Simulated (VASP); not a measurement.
# Ga15GeP16 (a cell with a defect) in VASP: single point with PBE0

Aim: the single point of Ga15GeP16 (a cell with a defect) with PBE0.

Program: VASP 6.6.1. These are calculated values, not measurements. Logs are shortened: lines on timing, memory, paths and dates and some standing lists are left out, and cuts for length are marked.

**1. The cell of the first run**

The cell holds a defect, 32 atoms: a = 9.442 Å, b = 9.442 Å, c = 9.442 Å, α = 109.47°, β = 109.47°, γ = 109.47°.

**2. Single point, PBE0**

File POSCAR:

```
Ga15GeP16
1.0
   -5.4516250000      5.4516250000     -5.4516250000
    5.4516250000      5.4516250000      5.4516250000
    5.4516250000     -5.4516250000     -5.4516250000
Ga Ge P
15 1 16
Direct
    0.0000000000      0.0000000000      0.0000000000
    0.0000000000      0.2500000000      0.7500000000
    0.0000000000      0.5000000000      0.5000000000
    0.0000000000      0.7500000000      0.2500000000
    0.2500000000      0.0000000000      0.7500000000
    0.2500000000      0.2500000000      0.5000000000
    0.2500000000      0.7500000000      0.0000000000
    0.5000000000      0.0000000000      0.5000000000
    0.5000000000      0.2500000000      0.2500000000
    0.5000000000      0.5000000000      0.0000000000
    0.5000000000      0.7500000000      0.7500000000
    0.7500000000      0.0000000000      0.2500000000
    0.7500000000      0.2500000000      0.0000000000
    0.7500000000      0.5000000000      0.7500000000
    0.7500000000      0.7500000000      0.5000000000
    0.2500000000      0.5000000000      0.2500000000
    0.0000000000      0.0000000000      0.7500000000
    0.0000000000      0.2500000000      0.5000000000
    0.0000000000      0.5000000000      0.2500000000
    0.0000000000      0.7500000000      0.0000000000
    0.2500000000      0.0000000000      0.5000000000
    0.2500000000      0.2500000000      0.2500000000
    0.2500000000      0.5000000000      0.0000000000
    0.2500000000      0.7500000000      0.7500000000
    0.5000000000      0.0000000000      0.2500000000
    0.5000000000      0.2500000000      0.0000000000
    0.5000000000      0.5000000000      0.7500000000
    0.5000000000      0.7500000000      0.5000000000
    0.7500000000      0.0000000000      0.0000000000
    0.7500000000      0.2500000000      0.7500000000
    0.7500000000      0.5000000000      0.5000000000
    0.7500000000      0.7500000000      0.2500000000
```

File INCAR.step1:

```
SYSTEM = Ga15GeP16
PREC     = Accurate       ! precision mode
ENCUT    = 410            ! plane-wave cutoff, eV
EDIFF    = 1E-5           ! SCF threshold, eV
ISMEAR   = -1             ! smearing method
SIGMA    = 0.01           ! smearing width, eV
LREAL    = Auto         
LASPH    = .TRUE.         ! aspherical terms in the spheres
NELM     = 120            ! most SCF steps
ALGO     = Normal         ! electronic algorithm
ISIF     = 2              ! what is computed and relaxed
LWAVE    = .TRUE.         ! write WAVECAR
LCHARG   = .FALSE.        ! write CHGCAR
GGA      = PE             ! functional
NELECT   = 290.0        
NBANDS   = 166            ! bands
GGA_COMPAT= .FALSE.
```

File INCAR.step2:

```
SYSTEM = Ga15GeP16
PREC     = Accurate       ! precision mode
ENCUT    = 410            ! plane-wave cutoff, eV
EDIFF    = 1E-6           ! SCF threshold, eV
ISMEAR   = -1             ! smearing method
SIGMA    = 0.01           ! smearing width, eV
LREAL    = Auto         
LASPH    = .TRUE.         ! aspherical terms in the spheres
NELM     = 120            ! most SCF steps
ALGO     = Normal         ! electronic algorithm
ISIF     = 2              ! what is computed and relaxed
LWAVE    = .FALSE.        ! write WAVECAR
LCHARG   = .FALSE.        ! write CHGCAR
GGA      = PE             ! functional
LHFCALC  = .TRUE.         ! exact exchange
AEXX     = 0.25           ! exact-exchange fraction
PRECFOCK = Fast         
ISTART   = 1            
NELECT   = 290.0        
NBANDS   = 166            ! bands
GGA_COMPAT= .FALSE.
```

File KPOINTS:

```
Automatic mesh
0
Gamma
  1 1 1
  0.25 0.25 0.25
```

Potentials or basis: VASP PAW PBE potentials, release 64 (Ga_d, Ge_d, P).

The run is started by

```
$ cat potpaw_PBE.64/Ga_d/POTCAR potpaw_PBE.64/Ge_d/POTCAR potpaw_PBE.64/P/POTCAR > POTCAR
$ cp INCAR.step1 INCAR
$ mpirun -np 1 vasp_std > vasp.out
$ cp INCAR.step2 INCAR
$ mpirun -np 1 vasp_std > vasp.out
```

OUTCAR:

```text
SYSTEM = Ga15GeP16
   PREC = Accurate
   ENCUT = 410
   EDIFF = 1E-6
   ISMEAR = -1
   LREAL = Auto
   LASPH = .TRUE.
   NELM = 120
   ISIF = 2
   GGA = PE
   LHFCALC = .TRUE.
   AEXX = 0.25
   PRECFOCK = Fast
   ISTART = 1
   NELECT = 290.0

 ion  position               nearest neighbor table
   1  0.000  0.000  0.000-  17 2.36  20 2.36  22 2.36  29 2.36
   2  0.000  0.250  0.750-  17 2.36  18 2.36  23 2.36  30 2.36
   3  0.000  0.500  0.500-  18 2.36  19 2.36  24 2.36  31 2.36
   4  0.000  0.750  0.250-  19 2.36  20 2.36  21 2.36  32 2.36
   5  0.250  0.000  0.750-  17 2.36  21 2.36  24 2.36  26 2.36
   6  0.250  0.250  0.500-  18 2.36  21 2.36  22 2.36  27 2.36
[... 24 lines left out ...]
  31  0.750  0.500  0.500-   3 2.36   9 2.36  14 2.36  15 2.36
  32  0.750  0.750  0.250-   4 2.36  10 2.36  12 2.36  15 2.36

  LATTYP: Found a body centered cubic cell.
 ALAT       =    10.9032500000

  Lattice vectors:

 A1 = (  -5.4516250000,   5.4516250000,  -5.4516250000)
 A2 = (   5.4516250000,   5.4516250000,   5.4516250000)
 A3 = (   5.4516250000,  -5.4516250000,  -5.4516250000)

Analysis of symmetry for initial positions (statically):
=====================================================================
 Subroutine PRICEL returns:
 Original cell was already a primitive cell.

 Routine SETGRP: Setting up the symmetry group for a
 body centered cubic supercell.

 Subroutine GETGRP returns: Found 24 space group operations
 (whereof  2 operations were pure point group operations)
 out of a pool of 48 trial point group operations.

The static configuration has the point symmetry C_1h.
 The point group associated with its full space group is T_d .

Analysis of symmetry for dynamics (positions and initial velocities):
=====================================================================
 Subroutine PRICEL returns:
 Original cell was already a primitive cell.

 Routine SETGRP: Setting up the symmetry group for a
 body centered cubic supercell.

 Subroutine GETGRP returns: Found 24 space group operations
 (whereof  2 operations were pure point group operations)
 out of a pool of 48 trial point group operations.

The dynamic configuration has the point symmetry C_1h.
 The point group associated with its full space group is T_d .

 Subroutine INISYM returns: Found 24 space group operations
 (whereof  2 operations are pure point group operations),
 and found     1 'primitive' translations

[... 143 lines left out ...]
   EMIN   =  10.00;   EMAX   =-10.00  energy-range for DOS
   EFERMI =   0.00;   METHOD = LEGACY
   ISMEAR =    -1;   SIGMA  =   0.01  broadening in eV -4-tet -1-fermi 0-gaus
   EFERMI_NEDOS =   21; number of points for ismear=-14 and -15
   IALGO  =     38    algorithm
   IMIX   =      1    mixing-type and parameters
     AMIX     =   0.40;   BMIX     =  1.00
     AMIX_MAG =   1.60;   BMIX_MAG =  1.00
  volume/ion in A,a.u.               =      20.25       136.67
  Fermi-wavevector in a.u.,A,eV,Ry     =   1.252165  2.366249 21.332805  1.567917
  Thomas-Fermi vector in A             =   2.386078
   LORBIT       =      0    0 simple, 1 ext, 2 COOP (PROOUT), +10 PAW based schemes
   GGA     = PE    functional components
   LHFCALC =     T    Hartree Fock is set to
   PRECFOCK=fast      Normal, Fast or Accurate (Low or Medium for compatibility)
   ENCUT4O =  -1.0   cutoff for four orbital integrals eV
   NKREDX  =     1    reduce k-point grid by
   NKREDY  =     1    reduce k-point grid by
   NKREDZ  =     1    reduce k-point grid by
   AEXX    =    0.2500 exact exchange contribution
   HFSCREEN=    0.0000 screening length (either q_TF or 0.3 A-1)
   HFSCREENC=   0.0000 screening length for correlation (either q_TF or 0.3 A-1)
   ENCUTFOCK=  -1.0 apply spherical cutoff to Coloumb kernel
   IVDW    =     0    specifies the selected vdW correction
   LEPSILON=     F    determine dielectric tensor
   LRPA    =     F    only Hartree local field effects (RPA)
 non-spin polarized calculation
  energy-cutoff  :      410.00
  volume of cell :      648.09
 maximum number of plane-waves:     12232
 NGX is ok and might be reduce to    64
  NGX = 32; NGY = 32; NGZ = 32

 number of electron     290.0000363 magnetization

 Free energy of the ion-electron system (eV)
  ---------------------------------------------------
  ext. energy  EPLUGINS =         0.00000000
  ---------------------------------------------------
  free energy    TOTEN  =      -180.13589731 eV

  energy without entropy =     -180.13589731  energy(sigma->0) =     -180.13589731

 E-fermi :   6.2532     XC(G=0):  -7.7985

 val. band max:        5.9817766966   @ k =   0.2500   0.2500   0.2500
 cond. band min:       7.5535183341   @ k =   0.2500   0.2500   0.2500
 fundamental gap:      1.5717416375
 Fermi energy:         6.2532452157

 k-point     1 :       0.2500    0.2500    0.2500
  band No.  band energies     occupation
      1     -22.7478      2.00000
      2     -22.7477      2.00000
      3     -22.7477      2.00000
      4     -22.7140      2.00000
      5     -22.7140      2.00000
      6     -13.3136      2.00000
[... 149 lines left out ...]
    156       7.8040      0.00000
    157       7.8040      0.00000
 [bands above 157 left out]

------------------------ aborting loop because EDIFF is reached ----------------------------------------

  FORCE on cell =-STRESS in cart. coord.  units (eV):
  Direction    XX          YY          ZZ          XY          YZ          ZX
  --------------------------------------------------------------------------------------
  -------------------------------------------------------------------------------------
  Total       16.0275484     16.0275484     16.0275484      0.0000000     -0.0000000     -0.0000000
  in kB       39.6223074     39.6223074     39.6223074      0.0000000     -0.0000000     -0.0000000
  external PRESSURE =      39.6223074 kB  Pullay stress =       0.0000000 kB

 VOLUME and BASIS-vectors are now :
 -----------------------------------------------------------------------------
  energy-cutoff  :      410.00
  volume of cell :      648.09
      direct lattice vectors                 reciprocal lattice vectors
    -5.451625000  5.451625000 -5.451625000     0.000000000  0.091715773 -0.091715773
     5.451625000  5.451625000  5.451625000     0.091715773  0.091715773  0.000000000
     5.451625000 -5.451625000 -5.451625000     0.091715773  0.000000000 -0.091715773

 POSITION                                       TOTAL-FORCE (eV/Angst)
 -----------------------------------------------------------------------------------
      0.00000      0.00000      0.00000         0.090406      0.090406     -0.146581
      5.45162     -2.72581     -2.72581         0.090406      0.146581     -0.090406
      5.45162      0.00000      0.00000        -0.090406      0.090406      0.146581
      5.45162      2.72581      2.72581        -0.090406     -0.146581     -0.090406
      2.72581     -2.72581     -5.45162         0.000000      0.000000      0.000000
      2.72581      0.00000     -2.72581        -0.146581      0.090406      0.090406
[... 24 lines left out ...]
      1.36291      4.08872     -4.08872         0.128224     -0.128224     -0.024364
      1.36291      6.81453     -1.36291         0.128224      0.024364      0.128224
 -----------------------------------------------------------------------------------
    total drift:                                0.000049     -0.000258     -0.000036

  FREE ENERGIE OF THE ION-ELECTRON SYSTEM (eV)
  ---------------------------------------------------
  free  energy   TOTEN  =      -180.1358973120 eV

  energy  without entropy=     -180.1358973120  energy(sigma->0) =     -180.13589731
```

It took 36 min on 1 thread of Intel Xeon 8259CL, shared host; peak memory 0.7 GiB.

What came out:

```
Free energy   : -180.1359 eV
Largest force : 1.069 eV/Å
```

Forces on the atoms (eV/Å):
```
Ga   0.090  0.090 -0.147
Ga   0.090  0.147 -0.090
Ga  -0.090  0.090  0.147
Ga  -0.090 -0.147 -0.090
Ga   0.000  0.000  0.000
Ga  -0.147  0.090  0.090
Ga  -0.147 -0.090 -0.090
Ga  -0.090 -0.090 -0.147
Ga   0.090 -0.147  0.090
Ga   0.090 -0.090  0.147
Ga  -0.090  0.147  0.090
Ga   0.000  0.000  0.000
Ga   0.147  0.090 -0.090
Ga   0.000  0.000  0.000
Ga   0.147 -0.090  0.090
Ge   0.000  0.000  0.000
P   -0.024  0.128 -0.128
P   -0.128 -0.024  0.128
P    0.617 -0.617  0.617
P   -0.128 -0.128  0.024
P    0.024 -0.128 -0.128
P   -0.617 -0.617 -0.617
P   -0.617  0.617  0.617
P    0.024  0.128  0.128
P   -0.128  0.024 -0.128
P   -0.024 -0.128  0.128
P   -0.128  0.128 -0.024
P    0.617  0.617 -0.617
P    0.128 -0.024 -0.128
P    0.128  0.128  0.024
P    0.128 -0.128 -0.024
P    0.128  0.024  0.128
```

Levels at points of the mesh, in eV from the Fermi level:
| k point | band 143 | band 144 | band 145 | band 146 | band 147 | band 148 |
| --- | --- | --- | --- | --- | --- | --- |
| (0.25, 0.25, 0.25) | -3.14 | -3.14 | -0.27 | 1.30 | 1.30 | 1.30 |

Caveat: the k points lie up to 0.81 Å⁻¹ apart, too coarse for converged energies, forces and pressures; the cell carries a net charge on a neutralising background, which shifts energy and pressure; the cell is charged against a uniform background, so pressure and absolute levels hang on convention; the PAW data sets were made with another functional, which shifts forces and pressure a little.
